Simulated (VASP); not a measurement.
# Lattice of Sn across functionals and dispersion corrections

Which functional gives the lattice of Sn as experiment finds it, and is a dearer one worth its cost? The levels: PBE, LDA, r2SCAN and PBE + D3(BJ). LASPH is on for some levels and off for others; the table marks which. The start is a cell from a database of measured crystal structures.

Main program and level: VASP 6.6.1; PBE; plane waves and PAW (Sn_d), in the first sound run; inputs show where later runs differ.

**Measured values to reproduce.**

For Sn, beta-Sn, body-centred tetragonal (literature value for beta-tin), “Diffuse scattering in metallic tin polymorphs” (2013, arxiv:1310.3080) quotes earlier work: lattice constant c (along c, experimental column) 3.182 Å.

Most raw output is cut from this account.

**1. The starting structure**

Before any relaxation, the start is as follows. The structure is tetragonal, space group I4_1/amd (No. 141). The conventional cell has a = 5.832 Å, b = 5.832 Å, c = 3.182 Å, α = 90.00°, β = 90.00°, γ = 90.00°. Nearest to Sn lie 6 Sn at 3.02 to 3.18 Å.

**2. Relaxation with PBE**

The start need not lie at this functional's minimum. ISIF = 3 frees volume, shape and positions, and EDIFFG sets the threshold on forces and stress at which the search stops. PBE, the usual starting point, adds the gradient of the density.

INCAR reads:

```
SYSTEM = Sn
PREC = Accurate
ENCUT = 520
EDIFF = 1E-06
NELM = 100
ISMEAR = -1
SIGMA = 0.05
LREAL = .FALSE.
ALGO = Normal
GGA = PE
NBANDS = 20
LORBIT = 11
LWAVE = .FALSE.
LCHARG = .FALSE.
KPAR = 2
IBRION = 2
NSW = 60
ISIF = 3
EDIFFG = -0.01
```

POSCAR reads:

```
Sn
1.0
   -2.9161500000      2.9161500000      1.5911500000
    2.9161500000     -2.9161500000      1.5911500000
    2.9161500000      2.9161500000     -1.5911500000
Sn
2
Direct
    0.0000000000      0.0000000000      0.0000000000
    0.7500000000      0.2500000000      0.5000000000
```

KPOINTS reads:

```
Automatic mesh
0
Gamma
9 9 9
0 0 0
```

The projector-augmented-wave data sets are Sn_d (PBE family, release 64).

On the command line:

```bash
$ mpirun -np 2 vasp_std
```

The job ended after 80 s (2 MPI ranks of Intel Xeon Platinum 8488C (Sapphire Rapids), shared host; peak memory 0.48 GiB).

The k-mesh is coarse for a metal. The run keeps the 16 symmetry operations of its start, so it cannot find a distortion of lower symmetry.

The steps of the relaxation:

```tsv
step	energy less that of the first step (eV)	largest force (eV/Å)	pressure (GPa)	volume (Å³)
1	0.0000	0.0000	2.55	54.12
2	-0.0195	0.0000	-0.63	57.57
3	-0.0210	0.0000	0.05	56.81
4	-0.0210	0.0000	-0.07	56.88
5	-0.0211	0.0000	0.02	56.78
```

```tsv
conventional cell, symmetrised	before	after	change
a (Å)	5.832	5.939	+1.8 %
b (Å)	5.832	5.939	+1.8 %
c (Å)	3.182	3.219	+1.2 %
volume (Å³/atom)	27.06	28.39	+4.9 %
```

The relaxed structure:

```xyz
2
Lattice="-2.9696 2.9696 1.6096 2.9696 -2.9696 1.6096 2.9696 2.9696 -1.6096" Properties=species:S:1:pos:R:3 pbc="T T T"
Sn    0.0000    0.0000    0.0000
Sn    0.0000    2.9696    0.8048
```

Numbers from this step:

```
electrons                       : 28
bands                           : 20
irreducible k-points            : 75
symmetry operations             : 16
free energy (TOTEN)             : -7.607 eV
energy at zero smearing         : -7.603 eV
Fermi energy                    : 7.439 eV
pressure                        : 0.01981 GPa
metallic                        : yes
SCF cycles over all ionic steps : 36
```

It ends with forces that vanish by symmetry and a pressure of 0.02 GPa. The volume lies +4.9 % from that of the database's start. The conventional cell has a = 5.939 and c = 3.219 Å.

**3. Relaxation with LDA**

This step: LDA; plane waves and PAW (Sn_d) (VASP 6.6.1).

LDA, the lowest rung, knows the local density alone.

Changes to INCAR since step 2:

```diff
@@ -9,3 +9,3 @@
 ALGO = Normal
-GGA = PE
+GGA = CA
 NBANDS = 20
```

POSCAR is that of step 2.

KPOINTS is that of step 2.

On the command line:

```bash
$ mpirun -np 2 vasp_std
```

Elapsed: 1.8 min, on 2 MPI ranks; peak memory 0.42 GiB.

The PAW data sets were made with PBE, though LDA sets exist; this is a small mismatch.

The steps of the relaxation:

```tsv
step	energy less that of the first step (eV)	largest force (eV/Å)	pressure (GPa)	volume (Å³)
1	0.0000	0.0000	-1.80	54.12
2	-0.0093	0.0000	0.73	51.78
3	-0.0105	0.0000	0.04	52.36
4	-0.0108	0.0000	0.03	52.37
5	-0.0109	0.0000	0.01	52.38
```

```tsv
conventional cell, symmetrised	before	after	change
a (Å)	5.832	5.788	-0.8 %
b (Å)	5.832	5.788	-0.8 %
c (Å)	3.182	3.127	-1.7 %
volume (Å³/atom)	27.06	26.19	-3.2 %
```

The relaxed structure:

```cif
data_structure
_symmetry_space_group_name_H-M 'P 1'
_symmetry_Int_Tables_number 1
_cell_length_a 4.3813
_cell_length_b 4.3813
_cell_length_c 4.3813
_cell_angle_alpha 97.315
_cell_angle_beta 97.315
_cell_angle_gamma 138.189
_cell_volume 52.38
loop_
_atom_site_label
_atom_site_type_symbol
_atom_site_fract_x
_atom_site_fract_y
_atom_site_fract_z
_atom_site_occupancy
Sn1 Sn 0.00000 0.00000 0.00000 1
Sn2 Sn 0.75000 0.25000 0.50000 1
```

This step gave:

* free energy (TOTEN): -9.058 eV
* energy at zero smearing: -9.055 eV
* Fermi energy: 8.110 eV
* pressure: 0.01238 GPa

It ends at 26.19 Å³/atom, -3.2 % from the start, with 0.01 GPa left. The conventional cell has a = 5.788 and c = 3.127 Å.

**4. Relaxation with r2SCAN**

This step: r2SCAN; plane waves and PAW (Sn_d) (VASP 6.6.1).

r2SCAN adds the kinetic-energy density, costs more than a GGA and is run with LASPH.

Changes to INCAR since step 3:

```diff
@@ -9,3 +9,4 @@
 ALGO = Normal
-GGA = CA
+METAGGA = R2SCAN
+LASPH = .TRUE.
 NBANDS = 20
```

POSCAR is that of step 3.

KPOINTS is that of step 3.

On the command line:

```bash
$ mpirun -np 2 vasp_std
```

Elapsed: 8.6 min, on 2 MPI ranks; peak memory 0.52 GiB; 17 min of CPU time.

The PAW data sets were made with PBE, which is usual practice but a small mismatch for other functionals.

The steps of the relaxation:

```tsv
step	energy less that of the first step (eV)	largest force (eV/Å)	pressure (GPa)	volume (Å³)
1	0.0000	0.0000	1.11	54.12
2	-0.0037	0.0000	-0.41	55.61
3	-0.0041	0.0000	-0.04	55.22
4	-0.0041	0.0000	-0.08	55.24
5	-0.0043	0.0000	0.00	55.20
6	-0.0043	0.0000	-0.05	55.18
7	-0.0043	0.0000	0.02	55.15
8	-0.0043	0.0000	0.01	55.17
```

```tsv
conventional cell, symmetrised	before	after	change
a (Å)	5.832	5.888	+1.0 %
b (Å)	5.832	5.888	+1.0 %
c (Å)	3.182	3.182	-0.0 %
volume (Å³/atom)	27.06	27.59	+1.9 %
```

The relaxed structure:

```
Sn
1.0
    -2.94423    2.94423    1.59113
     2.94423   -2.94423    1.59113
     2.94423    2.94423   -1.59113
Sn
2
Direct
  0.00000 0.00000 0.00000
  0.75000 0.25000 0.50000
```

It ends at 27.59 Å³/atom, +1.9 % from the start, with 0.01 GPa left. The conventional cell has a = 5.888 and c = 3.182 Å.

**5. Relaxation with PBE + D3(BJ)**

This step: PBE with D3(BJ); plane waves and PAW (Sn_d) (VASP 6.6.1).

A dispersion term adds the long-range attraction that semilocal functionals lack. D3 with Becke-Johnson damping keeps a finite attraction at short range.

Changes to INCAR since step 4:

```diff
@@ -9,4 +9,4 @@
 ALGO = Normal
-METAGGA = R2SCAN
-LASPH = .TRUE.
+GGA = PE
+IVDW = 12
 NBANDS = 20
```

POSCAR is that of step 4.

KPOINTS is that of step 4.

On the command line:

```bash
$ mpirun -np 2 vasp_std
```

Run time: 97 s. Hardware: 2 MPI ranks; peak memory 0.51 GiB; 3.2 min of CPU time.

Dispersion corrections of this kind ignore metallic screening and tend to overbind metals.

Relaxation path:

```tsv
step	energy less that of the first step (eV)	largest force (eV/Å)	pressure (GPa)	volume (Å³)
1	0.0000	0.0000	0.25	54.12
2	-0.0010	0.0000	-0.06	54.46
3	-0.0010	0.0000	-0.13	54.50
4	-0.0010	0.0000	-0.11	54.49
5	-0.0010	0.0000	0.02	54.37
```

```tsv
conventional cell, symmetrised	before	after	change
a (Å)	5.832	5.859	+0.5 %
b (Å)	5.832	5.859	+0.5 %
c (Å)	3.182	3.168	-0.4 %
volume (Å³/atom)	27.06	27.18	+0.5 %
```

The relaxed structure:

```xyz
2
Lattice="-2.9294 2.9294 1.5840 2.9294 -2.9294 1.5840 2.9294 2.9294 -1.5840" Properties=species:S:1:pos:R:3 pbc="T T T"
Sn    0.0000    0.0000    0.0000
Sn    0.0000    2.9294    0.7920
```

It ends at 27.18 Å³/atom, +0.5 % from the start, with 0.02 GPa left. The conventional cell has a = 5.859 and c = 3.168 Å. Against plain PBE, the dispersion term moves a by -1.4 % and c by -1.6 %.

**6. The cells as a table**

This step: relaxed cells at several levels; plane waves and PAW (VASP 6.6.1).

No new run; the numbers come from the runs before.

Lengths are those of the conventional cell; cost is the wall time of each run, as given at its step, times its ranks, without the set-up around it; LASPH differs between rows, which moves results and costs too. Results by level, by row:

```tsv
level	volume (Å³/atom)	change from the start (%)	a (Å)	c (Å)	cost (core minutes)	LASPH
PBE	28.39	4.9	5.939	3.219	2.67	off
LDA	26.19	-3.2	5.788	3.127	3.5	off
r2SCAN	27.59	1.9	5.888	3.182	17.1	on
PBE + D3(BJ)	27.18	0.5	5.859	3.168	3.23	off
```

**7. Results**

```yaml
volume_pbe: 28.39 Å³/atom
volume_lda: 26.19 Å³/atom
volume_r2scan: 27.59 Å³/atom
volume_pbe_d3_bj: 27.18 Å³/atom
```

In words: For Sn the levels give volumes between 26.19 Å³/atom (LDA) and 28.39 Å³/atom (PBE), a spread of 8.4 %, while the cost of the finished runs spans a factor of 6.4. Only c has a measured value here, so the levels are not ranked on the whole cell. The costs hold the number of ionic steps as well as the price of the functional. Adding D3(BJ) to PBE changes the volume by -4.2 % (a by -1.4 % and c by -1.6 %). Pairwise corrections of the D and TS kind ignore the screening in a metal, so they may overbind here. Within 0.02 Å all end in space group I4_1/amd; the runs can't lower the symmetry of the start. The k-sampling is coarse for a metal, so the Fermi level, pressures and the shape of the cell carry errors. LASPH is on for some levels and off for others, so differences between them are not the functional's alone. Each is a single relaxation on the plane waves of the start cell, so larger changes of volume carry a basis-set error that was not tested here.

Comparison with the measured values:

```
              quantity  measured             PBE             LDA          r2SCAN    PBE + D3(BJ)
lattice constant c (Å)     3.182  3.219 (+1.2 %)  3.127 (-1.7 %)  3.182 (+0.0 %)  3.168 (-0.4 %)
```

Measured values from arxiv:1310.3080 (2013).

**Verdict.** For the lattice constant c, of the levels listed nearest comes r2SCAN (+0.0 %, good agreement) and farthest LDA (-1.7 %, fair agreement). The grades are ours: good and fair within 0.8 and 2 % for the lattice constant c. For lattice constants the calculation has a static lattice, without zero-point motion or thermal expansion.

[Lines on the potential files, build, host, timing and source positions are cut from VASP's logs without a mark.]

[Logs are printed without paths, hosts, clocks, repeated set-up lines and the standing remarks that a program may print on its own settings, such as how far it seeks lower states.]

[Hosts, paths, dates, database ids (printed as entryN), source tags and the programs' standing remarks are cut or masked in the printed files.]

[A measured line is paired with the nearest computed mode of its activity, which favours agreement.]

[In band tables of VASP the shares of atoms and orbitals are scaled to a sum of 1 inside the atoms' spheres.]
